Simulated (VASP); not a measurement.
# Settings for TaN: energy along a vibration (SMASS = -2)

TaN, Fm-3m (no. 225), atoms displaced along the mode, 2 atoms in the cell. R2SCAN, energy along a line of displacements; PAW potentials Ta, N (PBE set). VASP 6.6.1.

Wanted: harmonic frequency within 1 %.

Space group without the displacement: Fm-3m (no. 225); Mode: optical mode at Gamma along x; Step along the mode (Å): 0.02.

POSCAR:
```
TaN
1.0
    0.0000000000      2.2113230000      2.2113230000
    2.2113230000      0.0000000000      2.2113230000
    2.2113230000      2.2113230000      0.0000000000
Ta N
1 1
Direct
    0.5012996273      0.4987003727      0.4987003727
   -0.0167890915      0.0167890915      0.0167890915

    0.0014369479   0.0000000000   0.0000000000
   -0.0185630521   0.0000000000   0.0000000000
```

The series start from k mesh: 8 × 8 × 8; Cutoff (eV): 520; Step along the mode (Å): 0.02; Extrapolation between steps (IWAVPR): 11. Each series keeps the choices made before it, and each single choice may use up half of a tolerance.

## k mesh

| k mesh | Harmonic frequency (THz) | Time (s) |
|---|---|---|
| 3 × 3 × 3 | 14.54 | 59 |
| 5 × 5 × 5 | 13.72 | 93 |
| 6 × 6 × 6 | 9.558 | 143 |
| 8 × 8 × 8 | 12.27 | 281 |
| 9 × 9 × 9 | 11.96 | 390 |
| 12 × 12 × 12 (reference) | 10.98 | 1005 |

Chosen: 12 × 12 × 12; the next looser run is off by more than half of the tolerance, so convergence isn't shown beyond this value.

## Cutoff (eV)

| Cutoff (eV) | Harmonic frequency (THz) | Time (s) |
|---|---|---|
| 280 | 10.77 | 846 |
| 340 | 10.79 | 1050 |
| 400 | 10.99 | 1080 |
| 460 | 10.97 | 957 |
| 520 (reference) | 10.98 | 1005 |
| 600 | ran out of time | 2415 |

Chosen: 400, the loosest value from which every tighter one stays within half of the tolerance (runs without a result left aside).

Taking the looser value saves no time here.

The choices weren't compared together with a run at all the tightest settings, so their joint error isn't shown.

## The input

INCAR:
```
METAGGA  = R2SCAN         # meta-GGA
LMIXTAU  = True         
PREC     = Accurate       # precision mode
ENCUT    = 400            # plane-wave cutoff, eV
EDIFF    = 1E-7           # SCF threshold, eV
ALGO     = Normal         # electronic algorithm
LREAL    = False          # projectors in reciprocal space
LASPH    = True           # aspherical terms in the spheres
ISMEAR   = 1              # smearing method
SIGMA    = 0.15           # smearing width, eV
ISYM     = 0            
LWAVE    = False          # write WAVECAR
LCHARG   = False          # write CHGCAR
IBRION   = 0              # ionic algorithm
SMASS    = -2           
POTIM    = 1              # step
NSW      = 9              # ionic steps
NELMIN   = 4            
IWAVPR   = 11           
KPAR     = 2             
```

KPOINTS:
```
Automatic mesh
0
Gamma
  12 12 12
  0 0 0
```

Commands:
```
cat potpaw_PBE.64/Ta/POTCAR potpaw_PBE.64/N/POTCAR > POTCAR
mpirun -np 2 vasp_std > vasp.out
```

The chosen input took VASP 6.6.1 1080 s on 2 cores (Intel Xeon Platinum 8488C (Sapphire Rapids)), a shared host.

## An input that fails: POTIM multiplies the typed steps tenfold

It runs to its end, but against the unchanged starting input it is off by 3322 % in the harmonic frequency.

Changes against the starting input:
```
- POTIM = 1
+ POTIM = 10
```
